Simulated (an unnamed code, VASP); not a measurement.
# RbCl in two plane-wave programs

Wanted: the spread between two codes on one cell, functional and k mesh. The cell is the relaxed one of a volume series.

Method: plane waves, with VASP 6.6.1 beside it; single point at PBEsol, in the unnamed code.

## 1. The starting structure

It takes space group Fm-3m (No. 225, cubic). Conventional cell: a = 6.548 Å, b = 6.548 Å, c = 6.548 Å, α = 90.00°, β = 90.00°, γ = 90.00°. Rb has 6 Cl at 3.27 Å nearest. Nearest to Cl lie 6 Rb at 3.27 Å. Farther neighbours and most contacts between anions are not listed.

## 2. The unnamed code: single point, PBEsol

The unnamed code runs on its default PAW (the set named soft_2) files.

A single point gives forces, pressure and levels at one fixed geometry, so differences don't come from the geometry; what else differs is listed under the comparison.

input.yaml reads:

```yaml
crystal:
  lattice:
    - [0.0, 3.274, 3.274]
    - [3.274, 0.0, 3.274]
    - [3.274, 3.274, 0.0]
  atoms:
    - { symbol: Rb, position: [0.0, 0.0, 0.0] }
    - { symbol: Cl, position: [0.5, 0.5, 0.5] }
hamiltonian:
  xc: pbesol
  pseudopotentials: { kind: paw }
kpoints:
  mp_grid: { grid: [9, 9, 9] }
scf:
  occupations: { method: gaussian, width: 0.05 }
  n_extra_bands: 4
output:
  forces: true
  stress: true
  eigenvalues: true
  write_density: true
  write_potential: true
  elf: true
  volumetric_format: npy
```

The run is started by

```sh
$ dft run input.yaml --threads 2 --pin off --max-ram 4608MiB --backend cpu --events-out ev --progress --plain --runs-dir out
```

Numbers of over 12 decimals in the logs are rounded to 6 here.

Log:

```text
scf.n_extra_bands = 4 over 8 filled bands (N_el = 16.0): the run solves 12 bands
Engine: dft, aarch64-unknown-linux-gnu
Pseudopotentials: kind: paw
Pseudopotential: Rb, paw, valence charge 9, recommended cutoff 420 eV (normal), Rb.paw
Pseudopotential: Cl, paw, valence charge 7, recommended cutoff 420 eV (normal), Cl.paw
Functional definition: PBEsol
  exchange = pbesol_x
  correlation = pbesol_c
Crystal: 2 atoms, lattice volume = 70.189 Å³
Basis set: ecut = 420 eV, 1363 PW (Γ), exchange–correlation on 64×64×64 points (8 copies of the dense FFT grid, shifted against one another)
Bands: 12, of which v1, the nominal top of the filled ones, is band 8 counted from 1 (7 counted from 0)
Symmetry: 48 space group operations
Space group: Fm-3m (ITA 225), of the structure as read, at distance tolerance 4.1e-5 Å
k-points: 35 of 729
Non-local potential: Rb, projectors of the file, l = 0: 3, l = 1: 2, l = 2: 2
Non-local potential: Cl, projectors of the file, l = 0: 2, l = 1: 2, l = 2: 2
PAW form: soft (Blöchl's): semilocal exchange-correlation on the pseudo side does not see the compensation charge
PAW frozen core: Rb, regenerated for the run's functional, and the local potential with it (the file was generated under x = pbe(κ = 0.804, μ = 0.219515), c = pbe(β = 0.066725))
PAW frozen core: Cl, regenerated for the run's functional, and the local potential with it (the file was generated under x = pbe(κ = 0.804, μ = 0.219515), c = pbe(β = 0.066725))
PAW one-centre angular grid: Rb, 110 points (default); XC on 64 Gauss nodes
PAW one-centre angular grid: Cl, 110 points (default); XC on 64 Gauss nodes
Initial density: superposition of atomic densities (neutral atoms: chi_scale 0, normalization atom), corrected by the library's trained network
Initial wavefunctions: pseudopotential atomic-orbital guess
Functional: x = pbesol(κ = 0.804, μ = 0.123457), c = pbesol(β = 0.046)
SCF iter   1: F=—  HF=-4281.684687 eV  |F-HF|=—  |Δ(HF+E_count)|=         —  Δρ=2.87e-3  dr2=9.18e-3  ethr=1.77e-3  ⟨swp⟩=8.2  Hψ=3009  notcnv=0
preconditioner: auto → none  [insulator: Δε(μ)=4.816 eV  Ē_g=13.664 eV  σ=0.050 eV  W_gap=1.00  n_scr=14 (ndim 8)  ℏωp=16.6 eV  f_vac=0.096  D(μ)=0.00/eV (n_scr^D=0)  ε∞_Penn≈2.5]
SCF iter   2: F=—  HF=-4281.682267 eV  |F-HF|=—  |Δ(HF+E_count)|=   2.42e-3  Δρ=9.39e-4  dr2=3.94e-4  ethr=5.74e-5  ⟨swp⟩=2.0  Hψ=1024  notcnv=0
SCF iter   3: F=—  HF=-4281.682195 eV  |F-HF|=—  |Δ(HF+E_count)|=   7.17e-5  Δρ=4.06e-4  dr2=6.56e-5  ethr=2.47e-6  ⟨swp⟩=2.1  Hψ=541  notcnv=0
SCF iter   4: F=—  HF=-4281.682202 eV  |F-HF|=—  |Δ(HF+E_count)|=   7.24e-6  Δρ=8.29e-5  dr2=3.11e-6  ethr=4.10e-7  ⟨swp⟩=1.1  Hψ=434  notcnv=0
iter 5 did not close the SCF: its close was put off for the readings that it lacked (scf_convergence_deferred on its scf_iter line)
SCF iter   5: F=-4281.682203 eV  HF=-4281.682203 eV  |F-HF|=1.89e-8  |Δ(HF+E_count)|=   3.35e-7  Δρ=8.85e-6  dr2=3.98e-8  ethr=1.94e-8  ⟨swp⟩=2.0  Hψ=607  notcnv=0
SCF iter   6: F=-4281.682203 eV  HF=-4281.682203 eV  |F-HF|=6.22e-10  |Δ(HF+E_count)|=   2.17e-8  Δρ=8.14e-7  dr2=2.29e-10  ethr=2.49e-10  ⟨swp⟩=7.0  Hψ=2659  notcnv=0
SCF 1 converged in 6 iterations: F = -4281.682203 eV  dr2 = 2.29e-10
  greatest PAW one-centre occupation: 0.973 electrons in one spin orbital (limit 2), on the Rb atom at site 0 (counted from 0), in its partial waves of l = 0
SCF converged after 6 iterations
Free energy (F): -4281.682203 eV
Harris-Foulkes:  -4281.682203 eV  (|F-HF|=6.22e-10)
Internal energy: -4281.682203 eV  (E = F + TS)
E sigma→0 (E₀):  -4281.682203 eV
Fermi energy:    3.471622 eV
--- Per-component energies (eV) ---
  E_band       = -105.034113
  E_kinetic    = 354.458057
  E_local      = -804.045465  (includes V_loc(G=0)·N_el)
  E_nonlocal   = 203.574495
  E_hartree    = 217.496229
  E_xc         = -235.945350
  E_vxc        = -258.559774  (∫ρ·V_xc dr)
  E_paw        = -3211.083546  (= ΣΔE_a)
  E_vpaw       = -35.454016  (= ΣTr[D̂ρ^β])
  E_aug_tail   = 0.000093  (compensation charges beyond the density's cutoff)
  E_ewald      = -806.338818
  E_core_change = 0.202103  (= ΣΔE_core)
  E_smearing   = -0.000000  (= −TS)
  E_closure    = 0.000000  (closes the sum)
  Σ components = -4281.682203   (vs F -4281.682203, Δ=0.00e0)
--- Forces (eV/Å), atoms counted from 1 ---
  atom   1  Rb    -0.00000000     0.00000000     0.00000000
  atom   2  Cl     0.00000000    -0.00000000    -0.00000000
  max |Σ_I F_I| component: 1.56e-29 eV/Å
--- Stress (GPa, compression-positive) ---
       -0.036363      -0.000000      -0.000000
        0.000000      -0.036363       0.000000
       -0.000000       0.000000      -0.036363
  P = ⅓ Tr σ = -0.0364 GPa (-0.364 kbar)
--- Band table (eV; the first three rows and the last of 35) ---
  k-point 0: bands = [... 4 lower, -6.8683, 1.0259, 1.0259, 1.0259, 5.9168, 8.9294, 8.9294, 8.9294]
  k-point 1: bands = [... 4 lower, -6.8647, 0.8927, 0.9808, 0.9808, 6.2154, 8.8249, 9.0867, 9.0867]
  k-point 2: bands = [... 4 lower, -6.8556, 0.5960, 0.8705, 0.8705, 6.9782, 8.6997, 9.5453, 9.5453]
  k-point 34: bands = [... 4 lower, -6.8580, 0.5443, 0.7494, 0.8046, 8.3363, 8.8676, 10.1706, 10.6407]
```

It took 2.6 s on 2 threads of Arm Neoverse N1, shared host; peak memory 0.31 GiB; 4.5 s of CPU time.

The run ends at a pressure of -0.04 GPa.

## 3. VASP: single point, PBEsol

The same cell, functional, mesh and smearing now go to VASP, with its own data sets and cutoff.

Lines of VASP's logs that name or quote its potential files are left out.

The input asks for a relaxation, which ended at its first step since no free force or stress exceeded the threshold; so it serves as a single point.

INCAR reads:

```
SYSTEM = RbCl
PREC = Accurate
ENCUT = 400
EDIFF = 1E-08
NELM = 100
ISMEAR = 0
SIGMA = 0.05
LREAL = .FALSE.
ALGO = Normal
GGA = PS
NBANDS = 14
LORBIT = 11
LWAVE = .FALSE.
LCHARG = .FALSE.
KPAR = 12
IBRION = 2
NSW = 30
ISIF = 4
EDIFFG = -0.002
```

POSCAR reads:

```
RbCl
1.0
    0.0000000000      3.2740000000      3.2740000000
    3.2740000000      0.0000000000      3.2740000000
    3.2740000000      3.2740000000      0.0000000000
Rb Cl
1 1
Direct
    0.0000000000      0.0000000000      0.0000000000
    0.5000000000      0.5000000000      0.5000000000
```

KPOINTS reads:

```
Automatic mesh
0
Gamma
9 9 9
0 0 0
```

The projector-augmented-wave data sets are Rb_sv and Cl (PBE family, release 64).

The run is started by

```sh
$ mpirun -np 12 vasp_std
```

Log:

```text
[banner, memory and clock lines left out]
running   12 mpi-ranks, on    1 nodes
 distrk:  each k-point on    1 cores,   12 groups
 distr:  one band on    1 cores,    1 groups

 POSCAR found type information on POSCAR RbCl
 POSCAR found :  2 types and       2 ions
|                                                                             |
|           W    W    AA    RRRRR   N    N  II  N    N   GGGG   !!!           |
|           W    W   A  A   R    R  NN   N  II  NN   N  G    G  !!!           |
|           W    W  A    A  R    R  N N  N  II  N N  N  G       !!!           |
|           W WW W  AAAAAA  RRRRR   N  N N  II  N  N N  G  GGG   !            |
|           WW  WW  A    A  R   R   N   NN  II  N   NN  G    G                |
|           W    W  A    A  R    R  N    N  II  N    N   GGGG   !!!           |
|                                                                             |
|     For optimal performance we recommend to set                             |
|       NCORE = 2 up to number-of-cores-per-socket                            |
|     NCORE specifies how many cores store one orbital (NPAR=cpu/NCORE).      |
|     This setting can greatly improve the performance of VASP for DFT.       |
|     The default, NCORE=1 might be grossly inefficient on modern             |
|     multi-core architectures or massively parallel machines. Do your        |
|     Unfortunately you need to use the default for GW and RPA                |
|     calculations (for HF NCORE is supported but not extensively tested      |
|     yet).                                                                   |
|                                                                             |

|                                                                             |
|               ----> ADVICE to this user running VASP <----                  |
|                                                                             |
|     You enforced a specific xc type in the INCAR file but a different       |
|     [... a line on the potential file left out ...]
|     I HOPE YOU KNOW WHAT YOU ARE DOING!                                     |
|                                                                             |

 LDA part: xc-table for (Slater+PW92), standard interpolation
 POSCAR, INCAR and KPOINTS ok, starting setup
 FFT: planning ... GRIDC
 FFT: planning ... GRID_SOFT
 FFT: planning ... GRID
 WAVECAR not read
 entering main loop
       N       E                     dE             d eps       ncg     rms          rms(c)
DAV:   1     0.757437836856E+02    0.75744E+02   -0.59628E+03   980   0.808E+02
DAV:   2    -0.191026293708E+01   -0.77654E+02   -0.70422E+02  1428   0.163E+02
DAV:   3    -0.709078892865E+01   -0.51805E+01   -0.51445E+01  1268   0.435E+01
DAV:   4    -0.719907272262E+01   -0.10828E+00   -0.10826E+00  1400   0.684E+00
DAV:   5    -0.720066416540E+01   -0.15914E-02   -0.15914E-02  1294   0.732E-01    0.301E+00
DAV:   6    -0.690073373680E+01    0.29993E+00   -0.45105E-01  1196   0.348E+00    0.226E+00
DAV:   7    -0.688202505527E+01    0.18709E-01   -0.10346E-01  1280   0.179E+00    0.131E+00
DAV:   8    -0.689374528621E+01   -0.11720E-01   -0.15457E-02  1146   0.797E-01    0.154E-01
DAV:   9    -0.689499789716E+01   -0.12526E-02   -0.17483E-03  1298   0.227E-01    0.861E-02
DAV:  10    -0.689547460074E+01   -0.47670E-03   -0.42793E-04   998   0.131E-01    0.142E-02
DAV:  11    -0.689549919912E+01   -0.24598E-04   -0.31603E-05  1196   0.356E-02    0.107E-02
DAV:  12    -0.689550586099E+01   -0.66619E-05   -0.21643E-05  1010   0.259E-02    0.440E-03
DAV:  13    -0.689550568472E+01    0.17627E-06   -0.49426E-07  1336   0.473E-03    0.153E-03
DAV:  14    -0.689550568757E+01   -0.28435E-08   -0.21166E-07  1028   0.290E-03    0.376E-04
DAV:  15    -0.689550564230E+01    0.45262E-07   -0.13650E-08   972   0.817E-04    0.226E-04
DAV:  16    -0.689550564437E+01   -0.20616E-08   -0.12121E-09   622   0.266E-04
   1 F= -.68955056E+01 E0= -.68955056E+01  d E =-.689551E+01
 curvature:   0.00 expect dE= 0.000E+00 dE for cont linesearch  0.000E+00
 trial: gam= 0.00000 g(F)=  0.147E-64 g(S)=  0.229E-33 ort = 0.000E+00 (trialstep = 0.100E+01)
 search vector abs. value=  0.100E-09
 reached required accuracy - stopping structural energy minimisation
```

Parts of OUTCAR (step 3):

```text
ion  position               nearest neighbor table
   1  0.000  0.000  0.000-   2 3.27   2 3.27   2 3.27   2 3.27   2 3.27   2 3.27
   2  0.500  0.500  0.500-   1 3.27   1 3.27   1 3.27   1 3.27   1 3.27   1 3.27

  LATTYP: Found a face centered cubic cell.
 ALAT       =     6.5480000000

 Subroutine GETGRP returns: Found 48 space group operations
 (whereof 48 operations were pure point group operations)

The static configuration has the point symmetry O_h .

 Found     35 irreducible k-points:

   k-points           NKPTS =     35   k-points in BZ     NKDIM =     35   number of bands    NBANDS=     14

   dimension x,y,z NGX =    30 NGY =   30 NGZ =   30
   dimension x,y,z NGXF=    60 NGYF=   60 NGZF=   60

   ENCUT  =  400.0 eV  29.40 Ry    5.42 a.u.   7.55  7.55  7.55*2*pi/ulx,y,z

   NELECT =      16.0000    total number of electrons

 k-points in reciprocal lattice and weights: Automatic mesh
   0.00000000  0.00000000  0.00000000       0.001
   0.11111111  0.00000000  0.00000000       0.011
   0.22222222  0.00000000  0.00000000       0.011
   0.33333333  0.00000000  0.00000000       0.011
   0.44444444  0.00000000  0.00000000       0.011
   0.11111111  0.11111111  0.00000000       0.008
   0.22222222  0.11111111  0.00000000       0.033
   0.33333333  0.11111111  0.00000000       0.033
   0.44444444  0.11111111  0.00000000       0.033
[...]
-0.33333333  0.44444444  0.11111111       0.033
  -0.33333333  0.44444444  0.22222222       0.033

 average (electrostatic) potential at core
       1 -37.8541       2 -94.4501

 E-fermi :  -1.5881

 k-point     1 :       0.0000    0.0000    0.0000
  band No.  band energies     occupation
    ...
      4      -9.7948      2.00000
      5      -9.7948      2.00000
      6      -1.8936      2.00000
      7      -1.8936      2.00000
      8      -1.8936      2.00000
      9       2.9935      0.00000
     10       6.0189      0.00000
     11       6.0189      0.00000
     12       6.0189      0.00000
     13       7.0099      0.00000
    ...

 k-point     2 :       0.1111    0.0000    0.0000
  band No.  band energies     occupation
    ...
      4      -9.7963      2.00000
      5      -9.7911      2.00000
      6      -2.0274      2.00000
      7      -1.9391      2.00000
      8      -1.9391      2.00000
      9       3.2923      0.00000
     10       5.9142      0.00000
     11       6.1771      0.00000
     12       6.1771      0.00000
     13       7.2012      0.00000
    ...

 k-point     3 :       0.2222    0.0000    0.0000
  band No.  band energies     occupation
    ...
      4      -9.8002      2.00000
      5      -9.7819      2.00000
      6      -2.3253      2.00000
      7      -2.0503      2.00000
      8      -2.0503      2.00000
      9       4.0552      0.00000
     10       5.7881      0.00000
     11       6.6378      0.00000
     12       6.6378      0.00000
     13       7.7353      0.00000
    ...

  Total       -0.0046110     -0.0046110     -0.0046110      0.0000000      0.0000000     -0.0000000
  in kB       -0.1052533     -0.1052533     -0.1052533      0.0000000      0.0000000     -0.0000000
  external PRESSURE =      -0.1052533 kB  Pullay stress =       0.0000000 kB

  energy-cutoff  :      400.00
  volume of cell :       70.19
      direct lattice vectors                 reciprocal lattice vectors
     0.000000000  3.274000000  3.274000000    -0.152718387  0.152718387  0.152718387
     3.274000000  0.000000000  3.274000000     0.152718387 -0.152718387  0.152718387
     3.274000000  3.274000000  0.000000000     0.152718387  0.152718387 -0.152718387

 POSITION                                       TOTAL-FORCE (eV/Angst)
 -----------------------------------------------------------------------------------
      0.00000      0.00000      0.00000         0.000000      0.000000     -0.000000
      3.27400      3.27400      3.27400         0.000000      0.000000      0.000000
 -----------------------------------------------------------------------------------
    total drift:                                0.000000      0.000000      0.000000

  FREE ENERGIE OF THE ION-ELECTRON SYSTEM (eV)
  ---------------------------------------------------
  free  energy   TOTEN  =        -6.8955056444 eV

  energy  without entropy=       -6.8955056444  energy(sigma->0) =       -6.89550564

 reached required accuracy - stopping structural energy minimisation

 total charge
# of ion       s       p       d       tot
------------------------------------------
    1        1.938   5.356   0.024   7.318
    2        1.579   3.534   0.000   5.113
--------------------------------------------------
tot          3.517   8.891   0.024  12.431

[... 3 further parts left out ...]
```

## 4. Side by side

Known differences besides the potentials themselves: the cutoff is 420 eV in the unnamed code and 400 eV in VASP; the unnamed code makes its cores anew for this functional, VASP keeps those of its PBE data sets; VASP leaves aspherical gradient terms in its spheres out (LASPH is not set), the unnamed code keeps them. Total energies have different zeros and are not compared.

The two programs side by side:

| quantity | unnamed code | VASP | difference |
| --- | --- | --- | --- |
| pressure (GPa) | -0.04 | -0.01 | -0.03 |
| gap on the k mesh (eV) | 4.891 | 4.887 | +0.004 |

A gap on the mesh is an upper bound, since the band edges may lie between its points.

## 5. What the set-up changes

Further runs change the set-up of one program: the unnamed code's method, potentials or start, or VASP's data sets, cutoff or form of LDA. The table gives the unnamed code less VASP for each quantity, since a change that brings one quantity closer may part another.

| run | pressure (GPa) | gap on the k mesh (eV) |
| --- | --- | --- |
| as above | -0.026 | 0.0039 |
| unnamed code's all-electron LAPW method | -0.026 | 0.0044 |

The further unnamed-code run took 7.5 s on 2 threads of Arm Neoverse N1, shared host.

## 6. VASP: single point, PBEsol, volume scaled by 1.06

With cell and atoms fixed, the geometry can't cause a difference; cores, projectors, grids and the points listed under the comparison can. The cell compared in this pair holds 74.40 Å³, against 70.19 Å³ for the pair before.

The input asks for a relaxation, which ended at its first step since no free force or stress exceeded the threshold; so it serves as a single point.

INCAR is that of step 3.

POSCAR reads:

```
RbCl
1.0
    0.0000000000      3.3382123806      3.3382123806
    3.3382123806      0.0000000000      3.3382123806
    3.3382123806      3.3382123806      0.0000000000
Rb Cl
1 1
Direct
    0.0000000000      0.0000000000      0.0000000000
    0.5000000000      0.5000000000      0.5000000000
```

KPOINTS is that of step 3.

The run is started by

```sh
$ mpirun -np 12 vasp_std
```

Log:

```text
[banner, memory and clock lines left out]
running   12 mpi-ranks, on    1 nodes
[...]
[... a notice as in an earlier step ...]

 [... a notice as in an earlier step ...]

 LDA part: xc-table for (Slater+PW92), standard interpolation
 POSCAR, INCAR and KPOINTS ok, starting setup
[...]
entering main loop
       N       E                     dE             d eps       ncg     rms          rms(c)
DAV:   1     0.748063636247E+02    0.74806E+02   -0.58953E+03   980   0.799E+02
DAV:   2    -0.210721138097E+01   -0.76914E+02   -0.70840E+02  1458   0.162E+02
DAV:   3    -0.708247583343E+01   -0.49753E+01   -0.49482E+01  1274   0.423E+01
DAV:   4    -0.720493446384E+01   -0.12246E+00   -0.12243E+00  1418   0.665E+00
[...]
DAV:  14    -0.688439157022E+01   -0.59270E-07   -0.14542E-07  1022   0.238E-03    0.276E-04
DAV:  15    -0.688439154318E+01    0.27045E-07   -0.92683E-09   952   0.652E-04    0.107E-04
DAV:  16    -0.688439155002E+01   -0.68383E-08   -0.18035E-09   784   0.291E-04
   1 F= -.68843916E+01 E0= -.68843916E+01  d E =-.688439E+01
[...]
reached required accuracy - stopping structural energy minimisation
```

From OUTCAR (step 6):

```text
  Total       -0.3901118     -0.3901118     -0.3901118     -0.0000000      0.0000000     -0.0000000
  in kB       -8.4009378     -8.4009378     -8.4009378     -0.0000000      0.0000000     -0.0000000
  external PRESSURE =      -8.4009378 kB  Pullay stress =       0.0000000 kB

 POSITION                                       TOTAL-FORCE (eV/Angst)
 -----------------------------------------------------------------------------------
      0.00000      0.00000      0.00000         0.000000      0.000000      0.000000
      3.33821      3.33821      3.33821        -0.000000     -0.000000     -0.000000
 -----------------------------------------------------------------------------------
    total drift:                                0.000000     -0.000000     -0.000000

  FREE ENERGIE OF THE ION-ELECTRON SYSTEM (eV)
  ---------------------------------------------------
  free  energy   TOTEN  =        -6.8843915500 eV

  energy  without entropy=       -6.8843915500  energy(sigma->0) =       -6.88439155

[... 2 parts as in an earlier step ...]

[... 2 further parts left out ...]
[key lines of the parts left out:]
E-fermi :  -1.7964
```

(Continued in part 2 of 2.)

[Lines on the potential files, build, host, timing and source positions are cut from VASP's logs without a mark.]

[Logs are printed without paths, hosts, clocks, repeated set-up lines and the standing remarks that a program may print on its own settings, such as how far it seeks lower states.]

[Hosts, paths, dates, database ids (printed as entryN), source tags and the programs' standing remarks are cut or masked in the printed files.]
